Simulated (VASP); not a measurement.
# Sr2SeS in VASP: notebook

Sr2SeS is run at these levels: PBEsol; tasks: single point, relaxation of the atoms.

Program: VASP 6.6.1. These are calculated values, not measurements. Logs are shortened: lines on timing, memory, paths and dates and some standing lists are left out, and cuts for length are marked.

### 1 The cell of the first run

The structure is monoclinic, space group C2/m (No. 12). Conventional cell: a = 7.446 Å, b = 4.320 Å, c = 7.454 Å, α = 90.00°, β = 109.45°, γ = 90.00°. Sr (site symmetry m) has 3 S at 3.01 Å and 3 Se at 3.08 Å within 4.0 Å. Within 4.0 Å of Se (site symmetry 2/m) lie 6 Sr at 3.08 Å. S (site symmetry 2/m) has 6 Sr at 3.01 Å within 4.0 Å.

### 2 Single point, PBEsol (strain xx of +0.005, then relaxed in part)

File INCAR:

```
  PREC = Accurate
  ENCUT = 520
  EDIFF = 1E-7
  ISMEAR = 0
  SIGMA = 0.01
  LREAL = False
  LASPH = True
  NELM = 60
  ALGO = Normal
  ISIF = 2
  LWAVE = False
  LCHARG = False
  GGA = PS
  NBANDS = 24
```

File KPOINTS:

```
Automatic mesh
0
Gamma
  6 6 6
```

File POSCAR:

```
Sr2SeS
1.0
    2.1602207512      1.2409990370      7.0287672830
   -2.1602207512      1.2409990370      7.0287672830
    0.0000000000     -2.4819980741      7.0287672830
Sr Se S
2 1 1
Direct
    0.2472759884      0.2472759884      0.2469285524
    0.7527240116      0.7527240116      0.7530714476
    1.0000000000      0.0000000000      0.0000000000
    0.5000000000      0.5000000000      0.5000000000
```

Potentials or basis: VASP PAW PBE potentials, release 64 (Sr_sv, Se, S).

Run with:

```
$ cat potpaw_PBE.64/Sr_sv/POTCAR potpaw_PBE.64/Se/POTCAR potpaw_PBE.64/S/POTCAR > POTCAR
$ mpirun -np 1 vasp_std > vasp.out
```

OUTCAR:

```text
PREC = Accurate
   ENCUT = 520
   EDIFF = 1E-7
   ISMEAR = 0
   LREAL = False
   LASPH = True
   NELM = 60
   ISIF = 2
   GGA = PS

 ion  position               nearest neighbor table
   1  0.247  0.247  0.247-   4 3.01   4 3.01   4 3.01   3 3.08   3 3.08   3 3.08   2 4.21   2 4.21
                             2 4.21   2 4.40   2 4.41   2 4.41
   2  0.753  0.753  0.753-   4 3.01   4 3.01   4 3.01   3 3.08   3 3.08   3 3.08   1 4.21   1 4.21
                             1 4.21   1 4.40   1 4.41   1 4.41
   3  0.000  0.000  0.000-   2 3.08   1 3.08   2 3.08   2 3.08   1 3.08   1 3.08
   4  0.500  0.500  0.500-   1 3.01   2 3.01   1 3.01   1 3.01   2 3.01   2 3.01

  LATTYP: Found a base centered monoclinic cell.
 ALAT       =     7.4459942222
 B/A-ratio  =     0.5802370205
 C/A-ratio  =     1.0010911059
 COS(beta)  =    -0.3329700278

  Lattice vectors:

 A1 = (   2.1602207512,   3.7229971111,   0.0000000000)
 A2 = (  -2.1602207512,   3.7229971111,   0.0000000000)
 A3 = (   0.0000000000,  -2.4819980741,   7.0287672830)

Analysis of symmetry for initial positions (statically):
=====================================================================
 Subroutine PRICEL returns:
 Original cell was already a primitive cell.

 Routine SETGRP: Setting up the symmetry group for a
 base centered monoclinic supercell.

 Subroutine GETGRP returns: Found  4 space group operations
 (whereof  4 operations were pure point group operations)
 out of a pool of  4 trial point group operations.

The static configuration has the point symmetry C_2h.

Analysis of symmetry for dynamics (positions and initial velocities):
=====================================================================
 Subroutine PRICEL returns:
 Original cell was already a primitive cell.

 Routine SETGRP: Setting up the symmetry group for a
 base centered monoclinic supercell.

 Subroutine GETGRP returns: Found  4 space group operations
 (whereof  4 operations were pure point group operations)
 out of a pool of  4 trial point group operations.

The dynamic configuration has the point symmetry C_2h.

 Subroutine INISYM returns: Found  4 space group operations
 (whereof  4 operations are pure point group operations),
 and found     1 'primitive' translations

----------------------------------------------------------------------------------------

                                     Primitive cell

  volume of cell :     113.0577

  direct lattice vectors                    reciprocal lattice vectors
[... 86 lines left out ...]
   LNONCOLLINEAR =      F non collinear calculations
   LSORBIT =      F    spin-orbit coupling
   LASPH  =      T    aspherical Exc in radial PAW
   ENCUT  =  520.0 eV  38.22 Ry    6.18 a.u.  13.87 13.87 13.86*2*pi/ulx,y,z
   NELM   =     60;   NELMIN=  2; NELMDL= -5     # of ELM steps
   EDIFF  = 0.1E-06   stopping-criterion for ELM
   LREAL  =      F    real-space projection
   EDIFFG = 0.1E-05   stopping-criterion for IOM
   NSW    =      0    number of steps for IOM
   IBRION =     -1    ionic relax: 0-MD 1-quasi-New 2-CG
   NFREE  =      0    steps in history (QN), initial steepest desc. (CG)
   ISIF   =      2    stress and relaxation
   ISYM   =      2    0-nonsym 1-usesym 2-fastsym
   POTIM  = 0.5000    time-step for ionic-motion
   TEBEG  =    0.0;   TEEND  =   0.0 temperature during run
   PSTRESS=    0.0 pullay stress
   NELECT =      32.0000    total number of electrons
   NUPDOWN=      -1.0000    fix difference up-down
   EMIN   =  10.00;   EMAX   =-10.00  energy-range for DOS
   EFERMI =   0.00;   METHOD = LEGACY
   ISMEAR =     0;   SIGMA  =   0.01  broadening in eV -4-tet -1-fermi 0-gaus
   EFERMI_NEDOS =   21; number of points for ismear=-14 and -15
   IALGO  =     38    algorithm
   IMIX   =      4    mixing-type and parameters
     AMIX     =   0.40;   BMIX     =  1.00
     AMIX_MAG =   1.60;   BMIX_MAG =  1.00
  volume/ion in A,a.u.               =      28.26       190.74
  Fermi-wavevector in a.u.,A,eV,Ry     =   1.074875  2.031220 15.719591  1.155357
  Thomas-Fermi vector in A             =   2.210716
   LORBIT       =      0    0 simple, 1 ext, 2 COOP (PROOUT), +10 PAW based schemes
   GGA     = PS    functional components
   LHFCALC =     F    Hartree Fock is set to
   AEXX    =    0.0000 exact exchange contribution
   IVDW    =     0    specifies the selected vdW correction
   LEPSILON=     F    determine dielectric tensor
   LRPA    =     F    only Hartree local field effects (RPA)
 non-spin polarized calculation
 Gauss-broadening in eV      SIGMA  =   0.01
  energy-cutoff  :      520.00
  volume of cell :      113.06
 maximum number of plane-waves:      3064
   NGX = 27   NGY = 27   NGZ = 27

 number of electron      31.9999999 magnetization

 Free energy of the ion-electron system (eV)
  ---------------------------------------------------
  ext. energy  EPLUGINS =         0.00000000
  ---------------------------------------------------
  free energy    TOTEN  =       -20.39836880 eV

  energy without entropy =      -20.39836880  energy(sigma->0) =      -20.39836880

 E-fermi :   1.9238     XC(G=0):  -9.1372

 val. band max:        1.8361923937   @ k =   0.0000   0.0000   0.0000
 cond. band min:       3.9104324945   @ k =   0.5000   0.5000  -0.0000
 fundamental gap:      2.0742401009
 Fermi energy:         1.9238354501

 k-point     1 :       0.0000    0.0000    0.0000
  band No.  band energies     occupation
      1     -31.7991      2.00000
      2     -31.7820      2.00000
      3     -14.1689      2.00000
      4     -13.8102      2.00000
      5     -13.8102      2.00000
      6     -13.7896      2.00000
[... 637 lines left out ...]
     23       8.5549      0.00000
     24       8.6910      0.00000

 [... further k-points ...]
[... 5 lines left out ...]
  --------------------------------------------------------------------------------------
  -------------------------------------------------------------------------------------
  Total       -0.1591657      0.0643514      0.0312045      0.0000000     -0.0413257      0.0000000
  in kB       -2.2555892      0.9119445      0.4422089      0.0000000     -0.5856399      0.0000000
  external PRESSURE =      -0.3004786 kB  Pullay stress =       0.0000000 kB

 VOLUME and BASIS-vectors are now :
 -----------------------------------------------------------------------------
  energy-cutoff  :      520.00
  volume of cell :      113.06
      direct lattice vectors                 reciprocal lattice vectors
     2.160220751  1.240999037  7.028767283     0.231457827  0.134300400  0.047424153
    -2.160220751  1.240999037  7.028767283    -0.231457827  0.134300400  0.047424153
     0.000000000 -2.481998074  7.028767283     0.000000000 -0.268600799  0.047424153

 POSITION                                       TOTAL-FORCE (eV/Angst)
 -----------------------------------------------------------------------------------
      0.00000      0.00086      5.21169         0.000000     -0.000328     -0.001964
      0.00000     -0.00086     15.87461         0.000000      0.000328      0.001964
      0.00000      0.00000      0.00000         0.000000      0.000000      0.000000
      0.00000     -0.00000     10.54315         0.000000      0.000000      0.000000
 -----------------------------------------------------------------------------------
    total drift:                                0.000000      0.000000     -0.000000

  FREE ENERGIE OF THE ION-ELECTRON SYSTEM (eV)
  ---------------------------------------------------
  free  energy   TOTEN  =       -20.3983688029 eV

  energy  without entropy=      -20.3983688029  energy(sigma->0) =      -20.39836880
```

OSZICAR:

```text
N       E                     dE             d eps       ncg     rms          rms(c)
DAV:   1     0.167737282692E+03    0.16774E+03   -0.14780E+04  3264   0.119E+03
DAV:   2    -0.780910775000E+01   -0.17555E+03   -0.16453E+03  4104   0.253E+02
DAV:   3    -0.204179727696E+02   -0.12609E+02   -0.12521E+02  5104   0.568E+01
DAV:   4    -0.209827474596E+02   -0.56477E+00   -0.56400E+00  4928   0.101E+01
DAV:   5    -0.209924040582E+02   -0.96566E-02   -0.96561E-02  4632   0.122E+00    0.242E+01
DAV:   6    -0.204197965719E+02    0.57261E+00   -0.11547E+00  4080   0.425E+00    0.160E+01
DAV:   7    -0.204272267790E+02   -0.74302E-02   -0.81134E-01  4728   0.423E+00    0.133E+00
DAV:   8    -0.203971264371E+02    0.30100E-01   -0.17122E-01  4576   0.156E+00    0.641E-01
DAV:   9    -0.203982955530E+02   -0.11691E-02   -0.72396E-03  4328   0.420E-01    0.179E-01
DAV:  10    -0.203983085545E+02   -0.13001E-04   -0.57326E-04  4520   0.105E-01    0.750E-02
DAV:  11    -0.203983475467E+02   -0.38992E-04   -0.15145E-04  4960   0.529E-02    0.420E-02
DAV:  12    -0.203983667650E+02   -0.19218E-04   -0.37171E-05  4224   0.260E-02    0.218E-02
DAV:  13    -0.203983687980E+02   -0.20330E-05   -0.48776E-06  4384   0.106E-02    0.117E-02
DAV:  14    -0.203983688978E+02   -0.99822E-07   -0.46676E-06  3936   0.867E-03    0.199E-03
DAV:  15    -0.203983688029E+02    0.94941E-07   -0.58261E-07  3760   0.400E-03
   1 F= -.20398369E+02 E0= -.20398369E+02  d E =-.114153E-37
```

It took 7.5 min on 1 thread of Intel Xeon Platinum 8259CL at 2.50GHz (Skylake/Cascade Lake), shared host; peak memory 0.53 GiB.

Results:

- Free energy: -20.3984 eV
- Pressure: 0.0 GPa
- Band gap on the k mesh: 2.07 eV (least direct gap 2.62 eV)

Stress tensor (GPa, compression positive):
```
-0.23  0.00  0.00
 0.00  0.09 -0.06
 0.00 -0.06  0.04
```

Caveat: the cell differs from its parent crystal (strain xx of +0.005, then relaxed in part); the PAW data sets were made with another functional, which shifts forces and pressure a little.

### 3 Single point, PBEsol

This run uses another cell than the first one, of 28.12 Å³/atom.

File INCAR:

```
SYSTEM = Sr2SeS
ALGO = Normal
EDIFF = 1E-6
ENCUT = 520
GGA = PS
ISIF = 2
ISMEAR = 0
LASPH = .True.
LCHARG = .False.
LREAL = .False.
LWAVE = .False.
NBANDS = 24
NELM = 100
PREC = Accurate
SIGMA = 0.01
```

File KPOINTS:

```
k-points
0
Gamma
  9 9 9
  0 0 0
```

File POSCAR:

```
Sr2SeS
1.0
    2.1494733843      1.2409990370      7.0287672830
   -2.1494733843      1.2409990370      7.0287672830
    0.0000000000     -2.4819980741      7.0287672830
Sr Se S
2 1 1
Direct
    0.2471583609      0.2471583609      0.2471583609
    0.7528416391      0.7528416391      0.7528416391
    1.0000000000      0.0000000000      0.0000000000
    0.5000000000      0.5000000000      0.5000000000
```

Potentials or basis: VASP PAW PBE potentials, release 64 (Sr_sv, Se, S).

Run with:

```
$ cat potpaw_PBE.64/Sr_sv/POTCAR potpaw_PBE.64/Se/POTCAR potpaw_PBE.64/S/POTCAR > POTCAR
$ mpirun -np 1 vasp_std > vasp.out
```

It took 8.3 min on 1 thread of Intel Xeon Platinum 8259CL at 2.50GHz (Skylake/Cascade Lake), shared host; peak memory 0.56 GiB.

Results (log left out):

* Free energy: -20.3989 eV
* Pressure: 0.2 GPa
* Band gap on the k mesh: 2.11 eV (least direct gap 2.64 eV)

Forces on the atoms (eV/Å):
```
Sr   0.000  0.000 -0.003
Sr   0.000  0.000  0.003
Se   0.000  0.000  0.000
S    0.000  0.000  0.000
```

Levels at points of the mesh, in eV from the valence-band top:
| k point | band 14 | band 15 | band 16 | band 17 | band 18 | band 19 |
| --- | --- | --- | --- | --- | --- | --- |
| (0.00, 0.00, 0.00) | -0.08 | 0.00 | 0.00 | 3.18 | 4.03 | 4.03 |

Caveat: the PAW data sets were made with another functional, which shifts forces and pressure a little. A k mesh can miss the band edges.

### 4 Relaxation of the atoms, PBEsol (strain xx of +0.005)

File INCAR:

```
SYSTEM = Sr2SeS
ALGO = Normal
EDIFF = 1E-7
EDIFFG = -0.002
ENCUT = 520
GGA = PS
IBRION = 2
ISIF = 2
ISMEAR = 0
KPAR = 4
LASPH = .TRUE.
LCHARG = .FALSE.
LREAL = .FALSE.
LWAVE = .FALSE.
NELM = 100
NSW = 50
PREC = Accurate
SIGMA = 0.01
```

File KPOINTS:

```
k-points
0
G
  6 6 6
  0 0 0
```

Edit POSCAR of step 3 so:

```diff
@@ -2,4 +2,4 @@
 1.0
-    2.1494733843      1.2409990370      7.0287672830
-   -2.1494733843      1.2409990370      7.0287672830
+    2.1602207512      1.2409990370      7.0287672830
+   -2.1602207512      1.2409990370      7.0287672830
     0.0000000000     -2.4819980741      7.0287672830
```

Run with:

```
$ cat potpaw_PBE.64/Sr_sv/POTCAR potpaw_PBE.64/Se/POTCAR potpaw_PBE.64/S/POTCAR > POTCAR
$ mpirun -np 4 vasp_std > vasp.out
```

Wall time 3.3 min (4 MPI ranks of Intel Xeon Platinum 8259CL at 2.50GHz (Skylake/Cascade Lake), shared host); peak memory 0.56 GiB.

Results (log left out):

```
Free energy               : -20.3984 eV
Energy gained by relaxing : 0.0 meV/atom
Ionic steps               : 3
Pressure after relaxing   : 0.0 GPa
Band gap on the k mesh    : 2.07 eV (least direct gap 2.62 eV)
```

Stress tensor (GPa, compression positive):
```
-0.23  0.00  0.00
 0.00  0.09 -0.06
 0.00 -0.06  0.04
```

Final structure:
```
Sr Se S
1.0
     2.16022    1.24100    7.02877
    -2.16022    1.24100    7.02877
     0.00000   -2.48200    7.02877
Sr Se S
2 1 1
Direct
  0.24721 0.24721 0.24701
  0.75279 0.75279 0.75299
  0.00000 0.00000 0.00000
  0.50000 0.50000 0.50000
```

Levels at points of the mesh, in eV from the valence-band top:
```csv
k point,band 12,band 13,band 14,band 15,band 16,band 17,band 18,band 19,band 20
"(0.00, 0.00, 0.00)",-1.30,-1.28,-0.08,-0.02,0.00,3.15,4.00,4.04,4.05
"(0.50, 0.00, 0.00)",-2.01,-1.36,-1.19,-1.14,-0.72,3.43,3.63,5.98,6.43
"(0.50, 0.50, 0.00)",-1.68,-1.30,-1.23,-0.60,-0.56,2.07,4.85,5.61,6.10
"(0.00, 0.00, 0.50)",-2.01,-1.36,-1.19,-1.16,-0.74,3.42,3.63,5.96,6.42
"(0.50, 0.00, 0.50)",-1.69,-1.29,-1.22,-0.61,-0.54,2.08,4.85,5.61,6.09
"(0.50, 0.50, 0.50)",-1.65,-1.01,-1.00,-0.48,-0.46,3.95,3.97,4.81,4.84
```

Caveat: the cell differs from its parent crystal (strain xx of +0.005); the PAW data sets were made with another functional, which shifts forces and pressure a little. A k mesh can miss the band edges.

### 5 Overview

| task | cell | k mesh | gap on the mesh (eV) | pressure (GPa) |
| --- | --- | --- | --- | --- |
| single point | a = 7.457, b = 7.457, c = 7.454 Å, angles 33.6, 33.6, 33.7°, 4 atoms, atomic positions A | 6 × 6 × 6 | 2.07 | 0.0 |
| single point | a = 7.454 Å, angles 33.5°, 4 atoms, atomic positions B | 9 × 9 × 9 | 2.11 | 0.2 |
| relaxation of the atoms | atoms relaxed from a = 7.457, b = 7.457, c = 7.454 Å, angles 33.6, 33.6, 33.7°, 4 atoms, atomic positions B | 6 × 6 × 6 | 2.07 | 0.0 |

Alike in all rows: level PBEsol; potentials or basis VASP PAW PBE potentials, release 64 (Sr_sv, Se, S); no spin polarisation; cutoff (eV) 520; smearing gaussian 0.01 eV.

Caveats: the PAW data sets were made with another functional, which shifts forces and pressure a little.

Absolute energies hang on the potentials; compare differences alone.
